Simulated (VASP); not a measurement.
# O (R-3m) in VASP: further runs

O is run at these levels: r2SCAN; tasks: single point.

Everything below comes from runs of VASP 6.6.1. Logs are shortened: lines on timing, memory, paths and dates and some standing lists are left out, and cuts for length are marked.

**1. The cell of the first run**

It takes space group R-3m (No. 166, trigonal). Conventional cell: a = 2.704 Å, b = 2.704 Å, c = 10.736 Å, α = 90.00°, β = 90.00°, γ = 120.00°. Within 1.7 Å of O (site symmetry 3m) lie 1 O at 1.24 Å.

**2. Single point, r2SCAN (strain -0.050 along x and y, +0.050 along z)**

Contents of POSCAR:

```
O
1.0
    1.3521815710      0.7806823940      3.5787150000
   -1.3521815710      0.7806823940      3.5787150000
    0.0000000000     -1.5613647880      3.5787150000
O
2
Direct
    0.0577000000      0.0577000000      0.0577000000
    0.9423000000      0.9423000000      0.9423000000
```

Contents of INCAR.step1:

```
PREC = Accurate
ENCUT = 520
ISMEAR = 0
SIGMA = 0.15
LREAL = F
LASPH = T
NELM = 100
NBANDS = 13
GGA = PE
ALGO = Normal
EDIFF = 1E-4
LWAVE = T
LCHARG = F
```

Contents of INCAR.step2:

```
PREC = Accurate
ENCUT = 520
EDIFF = 1E-6
ISMEAR = 0
SIGMA = 0.15
LREAL = F
LASPH = T
NELM = 100
ALGO = Normal
ISIF = 2
LWAVE = F
LCHARG = F
METAGGA = R2SCAN
LMIXTAU = T
NBANDS = 13
ISTART = 1
```

Contents of KPOINTS:

```
Automatic mesh
0
Gamma
  21 21 21
```

Potentials or basis: VASP PAW PBE potentials, release 64 (O).

The run is started by

```
> cat potpaw_PBE.64/O/POTCAR > POTCAR
> cp INCAR.step1 INCAR
> mpirun -np 1 vasp_std > vasp.out
> cp INCAR.step2 INCAR
> mpirun -np 1 vasp_std > vasp.out
```

OUTCAR:

```text
PREC = Accurate
   ENCUT = 520
   EDIFF = 1E-6
   ISMEAR = 0
   LREAL = F
   LASPH = T
   NELM = 100
   ISIF = 2
   METAGGA = R2SCAN
   ISTART = 1

 ion  position               nearest neighbor table
   1  0.058  0.058  0.058-   2 1.24
   2  0.942  0.942  0.942-   1 1.24

  LATTYP: Found a trigonal (rhomboedric) cell.
 ALAT       =     3.9044924193
 COS(alpha) =     0.7601328070

  Lattice vectors:

 A1 = (   1.3521815710,   0.7806823940,   3.5787150000)
 A2 = (  -1.3521815710,   0.7806823940,   3.5787150000)
 A3 = (   0.0000000000,  -1.5613647880,   3.5787150000)

Analysis of symmetry for initial positions (statically):
=====================================================================
 Subroutine PRICEL returns:
 Original cell was already a primitive cell.

 Routine SETGRP: Setting up the symmetry group for a
 trigonal (rhombohedral) supercell.

 Subroutine GETGRP returns: Found 12 space group operations
 (whereof 12 operations were pure point group operations)
 out of a pool of 12 trial point group operations.

The static configuration has the point symmetry D_3d.

Analysis of symmetry for dynamics (positions and initial velocities):
=====================================================================
 Subroutine PRICEL returns:
 Original cell was already a primitive cell.

 Routine SETGRP: Setting up the symmetry group for a
 trigonal (rhombohedral) supercell.

 Subroutine GETGRP returns: Found 12 space group operations
 (whereof 12 operations were pure point group operations)
 out of a pool of 12 trial point group operations.

The dynamic configuration has the point symmetry D_3d.

 Subroutine INISYM returns: Found 12 space group operations
 (whereof 12 operations are pure point group operations),
 and found     1 'primitive' translations

----------------------------------------------------------------------------------------

                                     Primitive cell

  volume of cell :      22.6667

  direct lattice vectors                    reciprocal lattice vectors
     1.352181571  0.780682394  3.578715000     0.369772825  0.213488440  0.093143302
    -1.352181571  0.780682394  3.578715000    -0.369772825  0.213488440  0.093143302
     0.000000000 -1.561364788  3.578715000     0.000000000 -0.426976881  0.093143302

  length of vectors
[... 90 lines left out ...]
   POTIM  = 0.5000    time-step for ionic-motion
   TEBEG  =    0.0;   TEEND  =   0.0 temperature during run
   PSTRESS=    0.0 pullay stress
   NELECT =      12.0000    total number of electrons
   NUPDOWN=      -1.0000    fix difference up-down
   EMIN   =  10.00;   EMAX   =-10.00  energy-range for DOS
   EFERMI =   0.00;   METHOD = LEGACY
   ISMEAR =     0;   SIGMA  =   0.15  broadening in eV -4-tet -1-fermi 0-gaus
   EFERMI_NEDOS =   21; number of points for ismear=-14 and -15
   IALGO  =     38    algorithm
   IMIX   =      4    mixing-type and parameters
     AMIX     =   0.40;   BMIX     =  1.00
     AMIX_MAG =   1.60;   BMIX_MAG =  1.00
  volume/ion in A,a.u.               =      11.33        76.48
  Fermi-wavevector in a.u.,A,eV,Ry     =   1.324360  2.502677 23.863651  1.753929
  Thomas-Fermi vector in A             =   2.453900
   LORBIT       =      0    0 simple, 1 ext, 2 COOP (PROOUT), +10 PAW based schemes
   METAGGA = R2SCAN    functional components
   LHFCALC =     F    Hartree Fock is set to
   AEXX    =    0.0000 exact exchange contribution
   IVDW    =     0    specifies the selected vdW correction
   LEPSILON=     F    determine dielectric tensor
   LRPA    =     F    only Hartree local field effects (RPA)
 non-spin polarized calculation
 Gauss-broadening in eV      SIGMA  =   0.15
  energy-cutoff  :      520.00
  volume of cell :       22.67
 maximum number of plane-waves:       623
 NGX is ok and might be reduce to    30
   NGX = 15   NGY = 15   NGZ = 15

 number of electron      12.0000000 magnetization

 Free energy of the ion-electron system (eV)
  ---------------------------------------------------
  ext. energy  EPLUGINS =         0.00000000
  ---------------------------------------------------
  free energy    TOTEN  =       -11.20030402 eV

  energy without entropy =      -11.18450713  energy(sigma->0) =      -11.19240558

 E-fermi :  -0.0050     XC(G=0): -10.1190

 val. band max:       -0.0069771348   @ k =   0.2381   0.1429  -0.0000
 cond. band min:      -0.0028306390   @ k =   0.3810   0.2857   0.1429
 fundamental gap:      0.0041464958
 Fermi energy:        -0.0049855709

 k-point     1 :       0.0000    0.0000    0.0000
  band No.  band energies     occupation
      1     -27.9481      2.00000
      2     -15.2012      2.00000
      3      -8.9261      2.00000
      4      -5.4924      2.00000
      5      -5.4924      2.00000
      6       0.8336      0.00000
      7       0.8336      0.00000
      8      10.1858      0.00000
      9      10.8522      0.00000
     10      15.4330      0.00000
     11      19.8867      0.00000
     12      24.2889      0.00000
     13      24.2889      0.00000
[... 354 lines left out ...]
  band No.  band energies     occupation
      1     -27.4016      2.00000
      2     -14.7345      2.00000
      3      -8.5385      2.00000
      4      -7.4689      2.00000
      5      -6.0488      2.00000
      6      -1.0195      2.00000
      7       0.2739      0.00856
      8      10.2626      0.00000
      9      13.8143      0.00000
     10      15.8018      0.00000
     11      18.8126      0.00000
     12      20.2811      0.00000
     13      22.3808      0.00000

 [... further k-points ...]

------------------------ aborting loop because EDIFF is reached ----------------------------------------

  FORCE on cell =-STRESS in cart. coord.  units (eV):
  Direction    XX          YY          ZZ          XY          YZ          ZX
  --------------------------------------------------------------------------------------
  -------------------------------------------------------------------------------------
  Total       -1.2796932     -1.2796932     -1.0639678      0.0000000      0.0000000      0.0000000
  in kB      -90.4541906    -90.4541906    -75.2057928      0.0000000      0.0000000      0.0000000
  external PRESSURE =     -85.3713913 kB  Pullay stress =       0.0000000 kB

 VOLUME and BASIS-vectors are now :
 -----------------------------------------------------------------------------
  energy-cutoff  :      520.00
  volume of cell :       22.67
      direct lattice vectors                 reciprocal lattice vectors
     1.352181571  0.780682394  3.578715000     0.369772825  0.213488440  0.093143302
    -1.352181571  0.780682394  3.578715000    -0.369772825  0.213488440  0.093143302
     0.000000000 -1.561364788  3.578715000     0.000000000 -0.426976881  0.093143302

 POSITION                                       TOTAL-FORCE (eV/Angst)
 -----------------------------------------------------------------------------------
      0.00000      0.00000      0.61948         0.000000      0.000000     -1.283642
      0.00000      0.00000     10.11667         0.000000     -0.000000      1.283642
 -----------------------------------------------------------------------------------
    total drift:                               -0.000000     -0.000000      0.000000

  FREE ENERGIE OF THE ION-ELECTRON SYSTEM (eV)
  ---------------------------------------------------
  free  energy   TOTEN  =       -11.2003040241 eV

  energy  without entropy=      -11.1845071302  energy(sigma->0) =      -11.19240558
```

OSZICAR.step1:

```text
N       E                     dE             d eps       ncg     rms          rms(c)
DAV:   1     0.364538454128E+02    0.36454E+02   -0.65046E+03 23723   0.859E+02
DAV:   2    -0.849674676943E+01   -0.44951E+02   -0.43176E+02 29534   0.183E+02
DAV:   3    -0.980056166448E+01   -0.13038E+01   -0.12928E+01 25801   0.282E+01
DAV:   4    -0.980418384983E+01   -0.36222E-02   -0.36220E-02 26351   0.179E+00
DAV:   5    -0.980419726288E+01   -0.13413E-04   -0.13413E-04 25950   0.100E-01    0.441E+00
DAV:   6    -0.957523313371E+01    0.22896E+00   -0.23368E-01 25181   0.420E+00    0.233E+00
DAV:   7    -0.952583494383E+01    0.49398E-01   -0.20660E-01 26736   0.387E+00    0.457E-01
DAV:   8    -0.952783183949E+01   -0.19969E-02   -0.16620E-02 23681   0.105E+00    0.536E-02
DAV:   9    -0.952781337065E+01    0.18469E-04   -0.24046E-04 27146   0.138E-01
   1 F= -.95278134E+01 E0= -.95196599E+01  d E =-.163070E-01
```

Wall time 27 min (1 thread of Intel Xeon Platinum 8375C at 2.90GHz (Ice Lake), shared host); peak memory 0.32 GiB.

Results:

```yaml
Free_energy: -11.2003 eV
Pressure: -8.5 GPa
Largest_force: 1.284 eV/Å
Band_gap_on_the_k_mesh: zero (bands 6 and 7 overlap by 1.69 eV)
```

Forces in eV/Å, atoms in the order of the input:
```
O    0.000  0.000 -1.284
O    0.000  0.000  1.284
```

Stress tensor (GPa, compression positive):
```
-9.05  0.00  0.00
 0.00 -9.05  0.00
 0.00  0.00 -7.52
```

Caveat: the cell differs from its parent crystal (strain -0.050 along x and y, +0.050 along z); the standard files for N, O and F lose accuracy on very short bonds; spin is off for a triplet molecule; the cell stands under tension; the PAW data sets were made with another functional, which shifts forces and pressure a little.

**3. Single point, r2SCAN (strain +0.050 along x and y, +0.000 along z)**

Contents of POSCAR:

```
O
1.0
    1.4945164732      0.8628594881      3.4083000000
   -1.4945164732      0.8628594881      3.4083000000
    0.0000000000     -1.7257189762      3.4083000000
O
2
Direct
    0.0577000000      0.0577000000      0.0577000000
    0.9423000000      0.9423000000      0.9423000000
```

Contents of INCAR.step1:

```
SYSTEM = O
  PREC = Accurate
  ENCUT = 520
  ISMEAR = 0
  SIGMA = 0.15
  LREAL = .FALSE.
  LASPH = .TRUE.
  NELM = 100
  NBANDS = 13
  GGA = PE
  ALGO = Normal
  EDIFF = 1E-4
  LWAVE = .TRUE.
  LCHARG = .FALSE.
```

Contents of INCAR.step2:

```
SYSTEM = O
  PREC = Accurate
  ENCUT = 520
  EDIFF = 1E-7
  ISMEAR = 0
  SIGMA = 0.15
  LREAL = .FALSE.
  LASPH = .TRUE.
  NELM = 100
  ALGO = Normal
  ISIF = 2
  LWAVE = .FALSE.
  LCHARG = .FALSE.
  METAGGA = R2SCAN
  LMIXTAU = .TRUE.
  NBANDS = 13
  ISTART = 1
```

Contents of KPOINTS:

```
Automatic mesh
0
G
  21 21 21
  0 0 0
```

Potentials or basis: VASP PAW PBE potentials, release 64 (O).

The run is started by

```
> cat potpaw_PBE.64/O/POTCAR > POTCAR
> cp INCAR.step1 INCAR
> mpirun -np 1 vasp_std > vasp.out
> cp INCAR.step2 INCAR
> mpirun -np 1 vasp_std > vasp.out
```

OUTCAR:

```text
SYSTEM = O
   PREC = Accurate
   ENCUT = 520
   EDIFF = 1E-7
   ISMEAR = 0
   LREAL = .FALSE.
   LASPH = .TRUE.
   NELM = 100
   ISIF = 2
   METAGGA = R2SCAN
   ISTART = 1

 ion  position               nearest neighbor table
   1  0.058  0.058  0.058-   2 1.18
   2  0.942  0.942  0.942-   1 1.18

  LATTYP: Found a trigonal (rhomboedric) cell.
 ALAT       =     3.8202898941
 COS(alpha) =     0.6939173102

  Lattice vectors:

 A1 = (   1.4945164732,   0.8628594881,   3.4083000000)
 A2 = (  -1.4945164732,   0.8628594881,   3.4083000000)
 A3 = (   0.0000000000,  -1.7257189762,   3.4083000000)

Analysis of symmetry for initial positions (statically):
=====================================================================
 Subroutine PRICEL returns:
 Original cell was already a primitive cell.

 Routine SETGRP: Setting up the symmetry group for a
 trigonal (rhombohedral) supercell.

 Subroutine GETGRP returns: Found 12 space group operations
[... 174 lines left out ...]
      1     -29.9166      2.00000
      2     -15.2377      2.00000
      3      -9.7319      2.00000
      4      -7.5948      2.00000
      5      -7.5948      2.00000
      6      -0.0843      0.00005
      7      -0.0843      0.00005
      8       7.6266      0.00000
      9      11.8719      0.00000
     10      15.3855      0.00000
     11      18.5693      0.00000
     12      20.6323      0.00000
     13      20.6323      0.00000
[... 354 lines left out ...]
  band No.  band energies     occupation
      1     -29.7020      2.00000
      2     -15.1995      2.00000
      3      -9.4127      2.00000
      4      -8.6064      2.00000
      5      -7.8772      2.00000
      6      -0.9570      1.99997
      7      -0.4843      0.78828
      8      10.3879      0.00000
      9      11.7926      0.00000
     10      13.7767      0.00000
     11      16.9368      0.00000
     12      18.2933      0.00000
     13      21.3147      0.00000

 [... further k-points ...]

------------------------ aborting loop because EDIFF is reached ----------------------------------------

  FORCE on cell =-STRESS in cart. coord.  units (eV):
  Direction    XX          YY          ZZ          XY          YZ          ZX
  --------------------------------------------------------------------------------------
  -------------------------------------------------------------------------------------
  Total       -1.3705841     -1.3705841      4.9050196      0.0000000      0.0000000      0.0000000
  in kB      -83.2695873    -83.2695873    298.0035780      0.0000000      0.0000000      0.0000000
  external PRESSURE =      43.8214678 kB  Pullay stress =       0.0000000 kB

 VOLUME and BASIS-vectors are now :
 -----------------------------------------------------------------------------
  energy-cutoff  :      520.00
  volume of cell :       26.37
      direct lattice vectors                 reciprocal lattice vectors
     1.494516473  0.862859488  3.408300000     0.334556366  0.193156208  0.097800467
    -1.494516473  0.862859488  3.408300000    -0.334556366  0.193156208  0.097800467
     0.000000000 -1.725718976  3.408300000     0.000000000 -0.386312416  0.097800467

 POSITION                                       TOTAL-FORCE (eV/Angst)
 -----------------------------------------------------------------------------------
      0.00000      0.00000      0.58998         0.000000     -0.000000      3.897467
      0.00000      0.00000      9.63492         0.000000      0.000000     -3.897467
 -----------------------------------------------------------------------------------
    total drift:                                0.000000     -0.000000      0.000000

  FREE ENERGIE OF THE ION-ELECTRON SYSTEM (eV)
  ---------------------------------------------------
  free  energy   TOTEN  =       -10.8397364707 eV

  energy  without entropy=      -10.8106793672  energy(sigma->0) =      -10.82520792
```

OUTCAR.step1:

```text
SYSTEM = O
   PREC = Accurate
   ENCUT = 520
   ISMEAR = 0
   LREAL = .FALSE.
[... 607 lines left out ...]
      0.00000      0.00000      0.58998         0.000000      0.000000      4.407346
      0.00000      0.00000      9.63492         0.000000      0.000000     -4.407346
 -----------------------------------------------------------------------------------
    total drift:                                0.000000     -0.000000      0.000000

  FREE ENERGIE OF THE ION-ELECTRON SYSTEM (eV)
  ---------------------------------------------------
  free  energy   TOTEN  =        -9.2190641217 eV

  energy  without entropy=       -9.1891589709  energy(sigma->0) =       -9.20411155
```

OSZICAR.step1:

```text
N       E                     dE             d eps       ncg     rms          rms(c)
DAV:   1     0.386930918933E+02    0.38693E+02   -0.62333E+03 23515   0.838E+02
DAV:   2    -0.806148473718E+01   -0.46755E+02   -0.45109E+02 29638   0.182E+02
DAV:   3    -0.953912972006E+01   -0.14776E+01   -0.14559E+01 26608   0.298E+01
DAV:   4    -0.954378452892E+01   -0.46548E-02   -0.46543E-02 26705   0.201E+00
DAV:   5    -0.954380358519E+01   -0.19056E-04   -0.19056E-04 26427   0.121E-01    0.462E+00
DAV:   6    -0.927712968393E+01    0.26667E+00   -0.23443E-01 26601   0.445E+00    0.241E+00
DAV:   7    -0.921671873328E+01    0.60411E-01   -0.20862E-01 28086   0.408E+00    0.492E-01
DAV:   8    -0.921899174328E+01   -0.22730E-02   -0.15716E-02 23646   0.105E+00    0.984E-02
DAV:   9    -0.921906412173E+01   -0.72378E-04   -0.15297E-04 27637   0.113E-01
   1 F= -.92190641E+01 E0= -.92041115E+01  d E =-.299052E-01
```

Run time: 20 min. Hardware: 1 thread of Intel Xeon Platinum 8375C at 2.90GHz (Ice Lake), shared host; peak memory 0.34 GiB.

Results:

```
Free energy            : -10.8397 eV
Pressure               : 4.4 GPa
Largest force          : 3.897 eV/Å
Band gap on the k mesh : zero (bands 6 and 7 overlap by 1.07 eV)
```

Forces on the atoms (eV/Å):
```
O    0.000  0.000  3.897
O    0.000  0.000 -3.897
```

Stress tensor (GPa, compression positive):
```
-8.33  0.00  0.00
 0.00 -8.33  0.00
 0.00  0.00 29.80
```

Levels at points of the mesh, in eV from the Fermi level:
```tsv
k point	band 3	band 4	band 5	band 6	band 7	band 8	band 9	band 10
(0.00, 0.00, 0.00)	-9.22	-7.08	-7.08	0.43	0.43	8.14	12.38	15.90
```

Caveat: the cell differs from its parent crystal (strain +0.050 along x and y, +0.000 along z); the standard files for N, O and F lose accuracy on very short bonds; spin is off for a triplet molecule; the stress differs along the axes, from -8 to 30 GPa; the PAW data sets were made with another functional, which shifts forces and pressure a little.
